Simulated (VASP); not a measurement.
# Te8Mo3W (P-6m2) in VASP: relaxation of cell and atoms with PBE

Aim: the relaxation of cell and atoms of Te8Mo3W with PBE.

Everything below comes from runs of VASP 6.6.1. Logs are shortened: lines on timing, memory, paths and dates and some standing lists are left out, and cuts for length are marked.

### 1 Starting point

Symmetry: P-6m2, No. 187, hexagonal system. Conventional cell: a = 3.556 Å, b = 3.556 Å, c = 30.603 Å, α = 90.00°, β = 90.00°, γ = 120.00°. Around Te (site symmetry 3m) lie 3 Mo at 2.74 Å. Te (site symmetry 3m) is surrounded by 3 Mo at 2.75 Å. Te (site symmetry 3m) has 3 W at 2.74 Å as nearest neighbours. Te (site symmetry 3m) has 3 Mo at 2.73 Å as nearest neighbours. Mo (site symmetry -6m2) is surrounded by 6 Te at 2.73 Å. Around Mo (site symmetry 3m) lie 6 Te at 2.74 to 2.75 Å. W (site symmetry -6m2) has 6 Te at 2.74 Å as nearest neighbours.

The cell was built by a generator and needn't be a form met in nature.

### 2 Relaxation of cell and atoms, PBE

INCAR

```
ALGO = Normal ; EDIFF = 1E-6
EDIFFG = -0.01 ; ENCUT = 600
GGA = PE ; IBRION = 2
ISIF = 3 ; ISMEAR = 0
LASPH = True ; LCHARG = False
LREAL = False ; LWAVE = False
NELM = 100 ; NSW = 100
PREC = Accurate ; SIGMA = 0.02
```

KPOINTS

```
k-points
0
Gamma
  12 12 1
```

POSCAR

```
Te8Mo3W
1.0
    3.5560921406      0.0000000000      0.0000000000
   -1.7780460703      3.0796661319      0.0000000000
    0.0000000000      0.0000000000     30.6030646070
Te Mo W
8 3 1
Direct
    0.3333333333      0.6666666667      0.6904366883
    0.3333333333      0.6666666667      0.1907745267
    0.6666666667      0.3333333333      0.9406697646
    0.6666666667      0.3333333333      0.4411372999
    0.6666666667      0.3333333333      0.0593302354
    0.6666666667      0.3333333333      0.5588627001
    0.3333333333      0.6666666667      0.8092254733
    0.3333333333      0.6666666667      0.3095633117
    0.3333333333      0.6666666667      0.5000000000
    0.6666666667      0.3333333333      0.7495617025
    0.6666666667      0.3333333333      0.2504382975
    0.3333333333      0.6666666667      0.0000000000
```

Potentials or basis: VASP PAW PBE potentials, release 64 (Te, Mo_sv, W_sv).

On the command line:

```console
$ cat potpaw_PBE.64/Te/POTCAR potpaw_PBE.64/Mo_sv/POTCAR potpaw_PBE.64/W_sv/POTCAR > POTCAR
$ mpirun -np 1 vasp_std > vasp.out
```

OUTCAR:

```text
EDIFF = 1E-6
   EDIFFG = -0.01
   ENCUT = 600
   GGA = PE
   IBRION = 2
   ISIF = 3
   ISMEAR = 0
   LASPH = True
   LREAL = False
   NELM = 100
   NSW = 100
   PREC = Accurate

 ion  position               nearest neighbor table
   1  0.333  0.667  0.690-  10 2.74  10 2.74  10 2.74   7 3.64
   2  0.333  0.667  0.191-  11 2.75  11 2.75  11 2.75   8 3.64
   3  0.667  0.333  0.941-  12 2.74  12 2.74  12 2.74   5 3.63
   4  0.667  0.333  0.441-   9 2.73   9 2.73   9 2.73   6 3.60
   5  0.667  0.333  0.059-  12 2.74  12 2.74  12 2.74   3 3.63
   6  0.667  0.333  0.559-   9 2.73   9 2.73   9 2.73   4 3.60
   7  0.333  0.667  0.809-  10 2.75  10 2.75  10 2.75   1 3.64
   8  0.333  0.667  0.310-  11 2.74  11 2.74  11 2.74   2 3.64
   9  0.333  0.667  0.500-   4 2.73   6 2.73   4 2.73   6 2.73   4 2.73   6 2.73
  10  0.667  0.333  0.750-   1 2.74   1 2.74   1 2.74   7 2.75   7 2.75   7 2.75
  11  0.667  0.333  0.250-   8 2.74   8 2.74   8 2.74   2 2.75   2 2.75   2 2.75
  12  0.333  0.667  0.000-   3 2.74   5 2.74   3 2.74   5 2.74   3 2.74   5 2.74

  LATTYP: Found a hexagonal cell.
 ALAT       =     3.5560921406
 C/A-ratio  =     8.6058131783

  Lattice vectors:

 A1 = (   3.5560921406,   0.0000000000,   0.0000000000)
 A2 = (  -1.7780460703,   3.0796661319,   0.0000000000)
 A3 = (   0.0000000000,   0.0000000000,  30.6030646070)

Analysis of symmetry for initial positions (statically):
=====================================================================
 Subroutine PRICEL returns:
 Original cell was already a primitive cell.

 Routine SETGRP: Setting up the symmetry group for a
 hexagonal supercell.

 Subroutine GETGRP returns: Found 12 space group operations
 (whereof 12 operations were pure point group operations)
 out of a pool of 24 trial point group operations.

The static configuration has the point symmetry D_3h.

Analysis of symmetry for dynamics (positions and initial velocities):
=====================================================================
 Subroutine PRICEL returns:
 Original cell was already a primitive cell.

 Routine SETGRP: Setting up the symmetry group for a
 hexagonal supercell.

 Subroutine GETGRP returns: Found 12 space group operations
 (whereof 12 operations were pure point group operations)
 out of a pool of 24 trial point group operations.

The dynamic configuration has the point symmetry D_3h.

 Subroutine INISYM returns: Found 12 space group operations
 (whereof 12 operations are pure point group operations),
 and found     1 'primitive' translations

----------------------------------------------------------------------------------------

                                     Primitive cell

  volume of cell :     335.1518

  direct lattice vectors                    reciprocal lattice vectors
     3.556092141  0.000000000  0.000000000     0.281207562  0.162355261  0.000000000
    -1.778046070  3.079666132  0.000000000     0.000000000  0.324710523  0.000000000
     0.000000000  0.000000000 30.603064607     0.000000000  0.000000000  0.032676466

  length of vectors
     3.556092141  3.556092141 30.603064607     0.324710523  0.324710523  0.032676466

  position of ions in fractional coordinates (direct lattice)
     0.333333333  0.666666667  0.690436688
     0.333333333  0.666666667  0.190774527
     0.666666667  0.333333333  0.940669765
     0.666666667  0.333333333  0.441137300
     0.666666667  0.333333333  0.059330235
     0.666666667  0.333333333  0.558862700
     0.333333333  0.666666667  0.809225473
     0.333333333  0.666666667  0.309563312
     0.333333333  0.666666667  0.500000000
     0.666666667  0.333333333  0.749561703
     0.666666667  0.333333333  0.250438297
     0.333333333  0.666666667  0.000000000

  ion indices of the primitive-cell ions
   primitive index   ion index
                 1           1
                 2           2
                 3           3
                 4           4
                 5           5
                 6           6
                 7           7
                 8           8
                 9           9
                10          10
                11          11
                12          12

----------------------------------------------------------------------------------------

 KPOINTS: k-points

Automatic generation of k-mesh.
 Grid dimensions read from file:
 generate k-points for:   12   12    1

 Generating k-lattice:

  Cartesian coordinates                     Fractional coordinates (reciprocal lattice)
     0.023433963  0.013529605  0.000000000     0.083333333  0.000000000  0.000000000
     0.000000000  0.027059210  0.000000000     0.000000000  0.083333333  0.000000000
     0.000000000  0.000000000  0.032676466     0.000000000  0.000000000  1.000000000

  Length of vectors
     0.027059210  0.027059210  0.032676466

  Shift w.r.t. Gamma in fractional coordinates (k-lattice)
     0.000000000  0.000000000  0.000000000

 Subroutine IBZKPT returns following result:
 ===========================================

 Found     19 irreducible k-points:

 Following reciprocal coordinates:
            Coordinates               Weight
  0.000000  0.000000  0.000000      1.000000
  0.083333  0.000000  0.000000      6.000000
  0.166667 -0.000000  0.000000      6.000000
  0.250000 -0.000000  0.000000      6.000000
  0.333333 -0.000000  0.000000      6.000000
  0.416667 -0.000000  0.000000      6.000000
[... 11 lines left out ...]
  0.333333  0.250000  0.000000     12.000000
  0.333333  0.333333  0.000000      2.000000
   k-points           NKPTS =     19   k-points in BZ     NKDIM =     19   number of bands    NBANDS=     62
   number of dos      NEDOS =    301   number of ions     NIONS =     12
   total plane-waves  NPLWV = 196000
   dimension x,y,z NGX =    28 NGY =   28 NGZ =  250
   dimension x,y,z NGXF=    56 NGYF=   56 NGZF=  500
   ions per type =               8   3   1
   NGX,Y,Z   is equivalent  to a cutoff of  13.09, 13.09, 13.58 a.u.
   NGXF,Y,Z  is equivalent  to a cutoff of  26.18, 26.18, 27.16 a.u.
 SYSTEM =  unknown system
   PREC   = accura    normal or accurate (medium, high low for compatibility)
   ISTART =      0    job   : 0-new  1-cont  2-samecut
   ICHARG =      2    charge: 1-file 2-atom 10-const
   ISPIN  =      1    spin polarized calculation?
   LNONCOLLINEAR =      F non collinear calculations
   LSORBIT =      F    spin-orbit coupling
   LASPH  =      T    aspherical Exc in radial PAW
   ENCUT  =  600.0 eV  44.10 Ry    6.64 a.u.   7.10  7.10 61.12*2*pi/ulx,y,z
   NELM   =    100;   NELMIN=  2; NELMDL= -5     # of ELM steps
   EDIFF  = 0.1E-05   stopping-criterion for ELM
   LREAL  =      F    real-space projection
   EDIFFG = -.1E-01   stopping-criterion for IOM
   NSW    =    100    number of steps for IOM
   IBRION =      2    ionic relax: 0-MD 1-quasi-New 2-CG
   NFREE  =      1    steps in history (QN), initial steepest desc. (CG)
   ISIF   =      3    stress and relaxation
   ISYM   =      2    0-nonsym 1-usesym 2-fastsym
   POTIM  = 0.5000    time-step for ionic-motion
   TEBEG  =    0.0;   TEEND  =   0.0 temperature during run
   PSTRESS=    0.0 pullay stress
   NELECT =     104.0000    total number of electrons
   NUPDOWN=      -1.0000    fix difference up-down
   EMIN   =  10.00;   EMAX   =-10.00  energy-range for DOS
   EFERMI =   0.00;   METHOD = LEGACY
   ISMEAR =     0;   SIGMA  =   0.02  broadening in eV -4-tet -1-fermi 0-gaus
   EFERMI_NEDOS =   21; number of points for ismear=-14 and -15
   IALGO  =     38    algorithm
   IMIX   =      4    mixing-type and parameters
     AMIX     =   0.40;   BMIX     =  1.00
     AMIX_MAG =   1.60;   BMIX_MAG =  1.00
  volume/ion in A,a.u.               =      27.93       188.48
  Fermi-wavevector in a.u.,A,eV,Ry     =   1.108338  2.094454 16.713565  1.228412
  Thomas-Fermi vector in A             =   2.244864
   LORBIT       =      0    0 simple, 1 ext, 2 COOP (PROOUT), +10 PAW based schemes
   GGA     = PE    functional components
   LHFCALC =     F    Hartree Fock is set to
   AEXX    =    0.0000 exact exchange contribution
   IVDW    =     0    specifies the selected vdW correction
   LEPSILON=     F    determine dielectric tensor
   LRPA    =     F    only Hartree local field effects (RPA)
 conjugate gradient relaxation of ions
 non-spin polarized calculation
 Gauss-broadening in eV      SIGMA  =   0.02
  energy-cutoff  :      600.00
  volume of cell :      335.15
 maximum number of plane-waves:     11301
   NGX = 15   NGY = 15   NGZ =123

--------------------------------------- Ionic step        1  -------------------------------------------

 number of electron     104.0000002 magnetization

 Free energy of the ion-electron system (eV)
  ---------------------------------------------------
  ext. energy  EPLUGINS =         0.00000000
  ---------------------------------------------------
  free energy    TOTEN  =       -73.55981880 eV

  energy without entropy =      -73.55981880  energy(sigma->0) =      -73.55981880

------------------------ aborting loop because EDIFF is reached ----------------------------------------

  FORCE on cell =-STRESS in cart. coord.  units (eV):
  Direction    XX          YY          ZZ          XY          YZ          ZX
  --------------------------------------------------------------------------------------
  -------------------------------------------------------------------------------------
  Total       -0.1680849     -0.1680849     -0.4313706      0.0000000      0.0000000      0.0000000
  in kB       -0.8035220     -0.8035220     -2.0621468      0.0000000      0.0000000      0.0000000
  external PRESSURE =      -1.2230636 kB  Pullay stress =       0.0000000 kB
[... 215 lines left out ...]
  energy  without entropy=      -73.5637359822  energy(sigma->0) =      -73.56373598

--------------------------------------- Ionic step        6  -------------------------------------------

 number of electron     104.0000000 magnetization

 Free energy of the ion-electron system (eV)
  ---------------------------------------------------
  ext. energy  EPLUGINS =         0.00000000
  ---------------------------------------------------
  free energy    TOTEN  =       -73.56396047 eV

  energy without entropy =      -73.56396047  energy(sigma->0) =      -73.56396047

 E-fermi :   7.0052     XC(G=0):  -9.7706

 val. band max:        6.7559879543   @ k =   0.3333   0.3333   0.0000
 cond. band min:       7.6559797593   @ k =   0.3333   0.3333   0.0000
 fundamental gap:      0.8999918050
 Fermi energy:         7.0051682270

 k-point     1 :       0.0000    0.0000    0.0000
  band No.  band energies     occupation
      1     -67.2127      2.00000
      2     -54.1090      2.00000
      3     -54.1090      2.00000
      4     -54.1090      2.00000
      5     -31.4157      2.00000
      6     -31.3814      2.00000
[... 1263 lines left out ...]
  FREE ENERGIE OF THE ION-ELECTRON SYSTEM (eV)
  ---------------------------------------------------
  free  energy   TOTEN  =       -73.5639604720 eV

  energy  without entropy=      -73.5639604720  energy(sigma->0) =      -73.56396047

 reached required accuracy - stopping structural energy minimisation
```

Wall time 32 min (1 thread of Intel Xeon 6975P-C (Granite Rapids), shared host); peak memory 0.74 GiB.

What came out:

- Free energy: -73.5640 eV
- Relaxed volume: 27.90 Å³/atom
- Relaxed cell: a = 3.556 Å, b = 3.556 Å, c = 30.574 Å, α = 90.00°, β = 90.00°, γ = 120.00°
- Space group after relaxing (to 0.05 Å): P-6m2 (No. 187)
- Energy gained by relaxing: 0.3 meV/atom
- Ionic steps: 6
- Pressure after relaxing: 0.0 GPa
- Largest force after relaxing: 0.006 eV/Å
- Band gap on the k mesh: 0.90 eV, direct

Forces in eV/Å, atoms in the order of the input:
```
Te   0.000  0.000 -0.006
Te   0.000  0.000 -0.001
Te   0.000  0.000 -0.001
Te   0.000  0.000 -0.001
Te   0.000  0.000  0.001
Te   0.000  0.000  0.001
Te   0.000  0.000  0.001
Te   0.000  0.000  0.006
Mo   0.000  0.000  0.000
Mo   0.000  0.000  0.005
Mo   0.000  0.000 -0.005
W    0.000  0.000  0.000
```

Step by step:
```tsv
step	energy change (eV)	largest force (eV/Å)	pressure (GPa)	volume (Å³)
1	0.0000	0.1942	-0.12	335.15
2	-0.0029	0.0904	0.23	334.12
3	-0.0032	0.0936	0.15	334.37
4	-0.0037	0.0614	-0.13	335.29
5	-0.0039	0.0465	-0.04	334.96
6	-0.0041	0.0060	-0.01	334.83
```

Final structure:
```cif
data_structure
_symmetry_space_group_name_H-M 'P 1'
_symmetry_Int_Tables_number 1
_cell_length_a 3.5561
_cell_length_b 3.5561
_cell_length_c 30.5738
_cell_angle_alpha 90.000
_cell_angle_beta 90.000
_cell_angle_gamma 120.000
_cell_volume 334.83
loop_
_atom_site_label
_atom_site_type_symbol
_atom_site_fract_x
_atom_site_fract_y
_atom_site_fract_z
_atom_site_occupancy
Te1 Te 0.33333 0.66667 0.69058 1
Te2 Te 0.33333 0.66667 0.19109 1
Te3 Te 0.66667 0.33333 0.94059 1
Te4 Te 0.66667 0.33333 0.44083 1
Te5 Te 0.66667 0.33333 0.05941 1
Te6 Te 0.66667 0.33333 0.55917 1
Te7 Te 0.33333 0.66667 0.80891 1
Te8 Te 0.33333 0.66667 0.30942 1
Mo1 Mo 0.33333 0.66667 0.50000 1
Mo2 Mo 0.66667 0.33333 0.74974 1
Mo3 Mo 0.66667 0.33333 0.25026 1
W1 W 0.33333 0.66667 0.00000 1
```

Caveat: spin-orbit coupling is left out, which moves the levels of the heavy elements; an odd mesh through Γ misses points on the zone boundary, where band edges often lie; this functional lacks dispersion, which binds the layers, so the pressure and a relaxed spacing across them are unreliable.
